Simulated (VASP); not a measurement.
# YSb (Fm-3m) in VASP: single point with r2SCAN

Aim: the single point of YSb with r2SCAN.

All numbers are computed with VASP 6.6.1; they aren't measurements. Logs are shortened: lines on timing, memory, paths and dates and some standing lists are left out, and cuts for length are marked.

**1. The cell of the first run**

It takes space group Fm-3m (No. 225, cubic). The conventional cell has a = 6.208 Å, b = 6.208 Å, c = 6.208 Å, α = 90.00°, β = 90.00°, γ = 90.00°. Within 4.1 Å of Sb (site symmetry m-3m) lie 6 Y at 3.10 Å. Y (site symmetry m-3m) has 6 Sb at 3.10 Å within 4.1 Å.

**2. Single point, r2SCAN, non-collinear spin, zero start, spin-orbit coupling**

POSCAR

```
YSb
1.0
    0.0000000000      3.1037647364      3.1037647364
    3.1037647364      0.0000000000      3.1037647364
    3.1037647364      3.1037647364      0.0000000000
Sb Y
1 1
Direct
    0.0000000000      0.0000000000      0.0000000000
    0.5000000000      0.5000000000      0.5000000000
```

INCAR.step1

```
  PREC = Accurate
  ENCUT = 520
  ISMEAR = -1
  SIGMA = 0.1
  LREAL = False
  LASPH = True
  NELM = 150
  MAGMOM = 0 0 0 0 0 0
  LSORBIT = True
  GGA_COMPAT = False
  LMAXMIX = 4
  NBANDS = 28
  GGA = PE
  ALGO = Normal
  EDIFF = 1E-4
  LWAVE = True
  LCHARG = False
```

INCAR.step2

```
  PREC = Accurate
  ENCUT = 520
  EDIFF = 1E-7
  ISMEAR = -1
  SIGMA = 0.1
  LREAL = False
  LASPH = True
  NELM = 150
  ALGO = Normal
  ISIF = 2
  LWAVE = False
  LCHARG = False
  MAGMOM = 0 0 0 0 0 0
  LORBIT = 11
  LSORBIT = True
  GGA_COMPAT = False
  LORBMOM = True
  LMAXMIX = 4
  METAGGA = R2SCAN
  LMIXTAU = True
  NBANDS = 28
  ISTART = 1
```

KPOINTS

```
Automatic mesh
0
Gamma
  9 9 9
```

Potentials or basis: VASP PAW PBE potentials, release 64 (Sb, Y_sv).

On the command line:

```sh
$ cat potpaw_PBE.64/Sb/POTCAR potpaw_PBE.64/Y_sv/POTCAR > POTCAR
$ cp INCAR.step1 INCAR
$ mpirun -np 1 vasp_ncl > vasp.out
$ cp INCAR.step2 INCAR
$ mpirun -np 1 vasp_ncl > vasp.out
```

OUTCAR:

```text
PREC = Accurate
   ENCUT = 520
   EDIFF = 1E-7
   ISMEAR = -1
   LREAL = False
   LASPH = True
   NELM = 150
   ISIF = 2
   LORBIT = 11
   LSORBIT = True
   METAGGA = R2SCAN
   ISTART = 1

 ion  position               nearest neighbor table
   1  0.000  0.000  0.000-   2 3.10   2 3.10   2 3.10   2 3.10   2 3.10   2 3.10
   2  0.500  0.500  0.500-   1 3.10   1 3.10   1 3.10   1 3.10   1 3.10   1 3.10

  LATTYP: Found a face centered cubic cell.
 ALAT       =     6.2075294728

  Lattice vectors:

 A1 = (   0.0000000000,   3.1037647364,   3.1037647364)
 A2 = (   3.1037647364,   0.0000000000,   3.1037647364)
 A3 = (   3.1037647364,   3.1037647364,   0.0000000000)

Analysis of symmetry for initial positions (statically):
=====================================================================
 Subroutine PRICEL returns:
 Original cell was already a primitive cell.

 Routine SETGRP: Setting up the symmetry group for a
 face centered cubic supercell.

 Subroutine GETGRP returns: Found 48 space group operations
 (whereof 48 operations were pure point group operations)
 out of a pool of 48 trial point group operations.

The static configuration has the point symmetry O_h .

Analysis of symmetry for dynamics (positions and initial velocities):
=====================================================================
 Subroutine PRICEL returns:
 Original cell was already a primitive cell.

 Routine SETGRP: Setting up the symmetry group for a
 face centered cubic supercell.

 Subroutine GETGRP returns: Found 48 space group operations
 (whereof 48 operations were pure point group operations)
 out of a pool of 48 trial point group operations.

The dynamic configuration has the point symmetry O_h .

Analysis of structural, dynamic, and magnetic symmetry:
=====================================================================
 Subroutine PRICEL returns:
 Original cell was already a primitive cell.

 Routine SETGRP: Setting up the symmetry group for a
 face centered cubic supercell.

 Subroutine GETGRP returns: Found 48 space group operations
 (whereof 48 operations were pure point group operations)
 out of a pool of 48 trial point group operations.

The overall configuration has the point symmetry O_h .

 Subroutine INISYM returns: Found 48 space group operations
 (whereof 48 operations are pure point group operations),
 and found     1 'primitive' translations

----------------------------------------------------------------------------------------

                                     Primitive cell

  volume of cell :      59.7993

  direct lattice vectors                    reciprocal lattice vectors
     0.000000000  3.103764736  3.103764736    -0.161094684  0.161094684  0.161094684
     3.103764736  0.000000000  3.103764736     0.161094684 -0.161094684  0.161094684
     3.103764736  3.103764736  0.000000000     0.161094684  0.161094684 -0.161094684

  length of vectors
     4.389386185  4.389386185  4.389386185     0.279024178  0.279024178  0.279024178

  position of ions in fractional coordinates (direct lattice)
     0.000000000  0.000000000  0.000000000
     0.500000000  0.500000000  0.500000000

  ion indices of the primitive-cell ions
   primitive index   ion index
                 1           1
                 2           2

[... 110 lines left out ...]
 number of electron      15.9999999 magnetization      -0.0000000      0.0000000     -0.0000000

 number of electron      15.9999999 magnetization       0.0000000      0.0000000      0.0000000

 number of electron      15.9999999 magnetization       0.0000000      0.0000000     -0.0000000

 Free energy of the ion-electron system (eV)
  ---------------------------------------------------
  ext. energy  EPLUGINS =         0.00000000
  ---------------------------------------------------
  free energy    TOTEN  =       -48.90306548 eV

  energy without entropy =      -48.89548094  energy(sigma->0) =      -48.89927321

 E-fermi :   5.1575     XC(G=0): -10.1092

 val. band max:        5.1210453072   @ k =   0.3333   0.3333   0.0000
 cond. band min:       5.1669708549   @ k =   0.0000   0.0000   0.0000
 fundamental gap:      0.0459255477
 Fermi energy:         5.1575475149

 k-point     1 :       0.0000    0.0000    0.0000
  band No.  band energies     occupation
      1     -39.4463      1.00000
      2     -39.4463      1.00000
      3     -19.6933      1.00000
      4     -19.6933      1.00000
      5     -18.2736      1.00000
      6     -18.2736      1.00000
[... 733 lines left out ...]
     27      10.1360      0.00000
     28      10.1360      0.00000

 [... further k-points ...]

------------------------ aborting loop because EDIFF is reached ----------------------------------------

  FORCE on cell =-STRESS in cart. coord.  units (eV):
  Direction    XX          YY          ZZ          XY          YZ          ZX
  --------------------------------------------------------------------------------------
  -------------------------------------------------------------------------------------
  Total        0.0311362      0.0311362      0.0311362      0.0000000     -0.0000000      0.0000000
  in kB        0.8342173      0.8342173      0.8342173      0.0000000     -0.0000000      0.0000000
  external PRESSURE =       0.8342173 kB  Pullay stress =       0.0000000 kB

 VOLUME and BASIS-vectors are now :
 -----------------------------------------------------------------------------
  energy-cutoff  :      520.00
  volume of cell :       59.80
      direct lattice vectors                 reciprocal lattice vectors
     0.000000000  3.103764736  3.103764736    -0.161094684  0.161094684  0.161094684
     3.103764736  0.000000000  3.103764736     0.161094684 -0.161094684  0.161094684
     3.103764736  3.103764736  0.000000000     0.161094684  0.161094684 -0.161094684

 POSITION                                       TOTAL-FORCE (eV/Angst)
 -----------------------------------------------------------------------------------
      0.00000      0.00000      0.00000         0.000000      0.000000      0.000000
      3.10376      3.10376      3.10376        -0.000000     -0.000000     -0.000000
 -----------------------------------------------------------------------------------
    total drift:                                0.000000      0.000000      0.000000

  FREE ENERGIE OF THE ION-ELECTRON SYSTEM (eV)
  ---------------------------------------------------
  free  energy   TOTEN  =       -48.9030654756 eV

  energy  without entropy=      -48.8954809394  energy(sigma->0) =      -48.89927321

 orbital moment (x)

 # of ion     p       d       f       tot
 ------------------------------------------------
  1         0.000   0.000   0.000   0.000
  2         0.000   0.000  -0.000   0.000
 ------------------------------------------------
            0.000   0.000  -0.000   0.000

 orbital moment (y)

 # of ion     p       d       f       tot
 ------------------------------------------------
  1         0.000  -0.000   0.000  -0.000
  2         0.000  -0.000   0.000  -0.000
 ------------------------------------------------
            0.000  -0.000   0.000  -0.000

 orbital moment (z)

 # of ion     p       d       f       tot
 ------------------------------------------------
  1         0.000   0.000   0.000   0.000
  2         0.000   0.000   0.000   0.000
 ------------------------------------------------
            0.000   0.000   0.000   0.000

 Spin-Orbit-Coupling matrix elements

 Ion:    1  E_soc:     -0.1197653
 l=   1
     0.0000000    -0.0199483    -0.0199483
    -0.0199483     0.0000000    -0.0199483
    -0.0199483    -0.0199483     0.0000000
 l=   2
     0.0000000    -0.0000155     0.0000000    -0.0000155     0.0000030
    -0.0000155     0.0000000     0.0000022    -0.0000155     0.0000007
     0.0000000     0.0000022     0.0000000     0.0000022     0.0000000
    -0.0000155    -0.0000155     0.0000022     0.0000000     0.0000007
     0.0000030     0.0000007     0.0000000     0.0000007     0.0000000
 l=   3
     0.0000000     0.0000000     0.0000000     0.0000000     0.0000000     0.0000000     0.0000000
     0.0000000     0.0000000     0.0000000     0.0000000     0.0000000     0.0000000     0.0000000
     0.0000000     0.0000000     0.0000000     0.0000000     0.0000000     0.0000000     0.0000000
     0.0000000     0.0000000     0.0000000     0.0000000     0.0000000     0.0000000     0.0000000
     0.0000000     0.0000000     0.0000000     0.0000000     0.0000000     0.0000000     0.0000000
     0.0000000     0.0000000     0.0000000     0.0000000     0.0000000     0.0000000     0.0000000
     0.0000000     0.0000000     0.0000000     0.0000000     0.0000000     0.0000000     0.0000000

 Ion:    2  E_soc:     -0.0966265
 l=   1
     0.0000000    -0.0156065    -0.0156065
    -0.0156065     0.0000000    -0.0156065
    -0.0156065    -0.0156065     0.0000000
 l=   2
     0.0000000     0.0000141     0.0000000     0.0000141    -0.0005120
     0.0000141     0.0000000    -0.0003840     0.0000141    -0.0001280
     0.0000000    -0.0003840     0.0000000    -0.0003840     0.0000000
     0.0000141     0.0000141    -0.0003840     0.0000000    -0.0001280
    -0.0005120    -0.0001280     0.0000000    -0.0001280     0.0000000
 l=   3
     0.0000000     0.0000000     0.0000000     0.0000000     0.0000000     0.0000000     0.0000001
     0.0000000     0.0000000     0.0000000     0.0000000     0.0000000     0.0000000     0.0000000
     0.0000000     0.0000000     0.0000000     0.0000000     0.0000000     0.0000000     0.0000000
     0.0000000     0.0000000     0.0000000     0.0000000     0.0000000     0.0000000     0.0000000
     0.0000000     0.0000000     0.0000000     0.0000000     0.0000000     0.0000000     0.0000000
     0.0000000     0.0000000     0.0000000     0.0000000     0.0000000     0.0000000     0.0000000
     0.0000001     0.0000000     0.0000000     0.0000000     0.0000000     0.0000000     0.0000000

 total charge

# of ion       s       p       d       f       tot
--------------------------------------------------
    1        1.093   1.492   0.012   0.000   2.597
    2        2.157   6.314   0.877   0.028   9.376
--------------------------------------------------
tot          3.250   7.806   0.889   0.028  11.973

 magnetization (x)

# of ion       s       p       d       f       tot
--------------------------------------------------
    1       -0.000   0.000  -0.000   0.000  -0.000
    2       -0.000   0.000   0.000   0.000  -0.000
--------------------------------------------------
tot         -0.000   0.000  -0.000   0.000  -0.000

 magnetization (y)

# of ion       s       p       d       f       tot
--------------------------------------------------
    1       -0.000   0.000  -0.000   0.000  -0.000
    2        0.000   0.000  -0.000   0.000   0.000
--------------------------------------------------
tot          0.000   0.000  -0.000   0.000   0.000

 magnetization (z)

# of ion       s       p       d       f       tot
--------------------------------------------------
    1       -0.000   0.000   0.000   0.000   0.000
    2       -0.000  -0.000  -0.000   0.000  -0.000
--------------------------------------------------
tot         -0.000  -0.000   0.000   0.000  -0.000
```

Wall time 8.8 min (1 thread of Intel Xeon 6975P-C (Granite Rapids), shared host); peak memory 0.52 GiB.

What came out:

```yaml
Free_energy: -48.9031 eV
Pressure: 0.1 GPa
Net_moment: 0.00 μB per cell
Valence_electrons_inside_the_program's_atomic_spheres: Sb 2.60; Y 9.38
```

Moments on the atoms (μB; x, y, z):
```
Sb  0.00 0.00 0.00
Y   0.00 0.00 0.00
```

Caveat: the PAW data sets were made with another functional, which shifts forces and pressure a little.
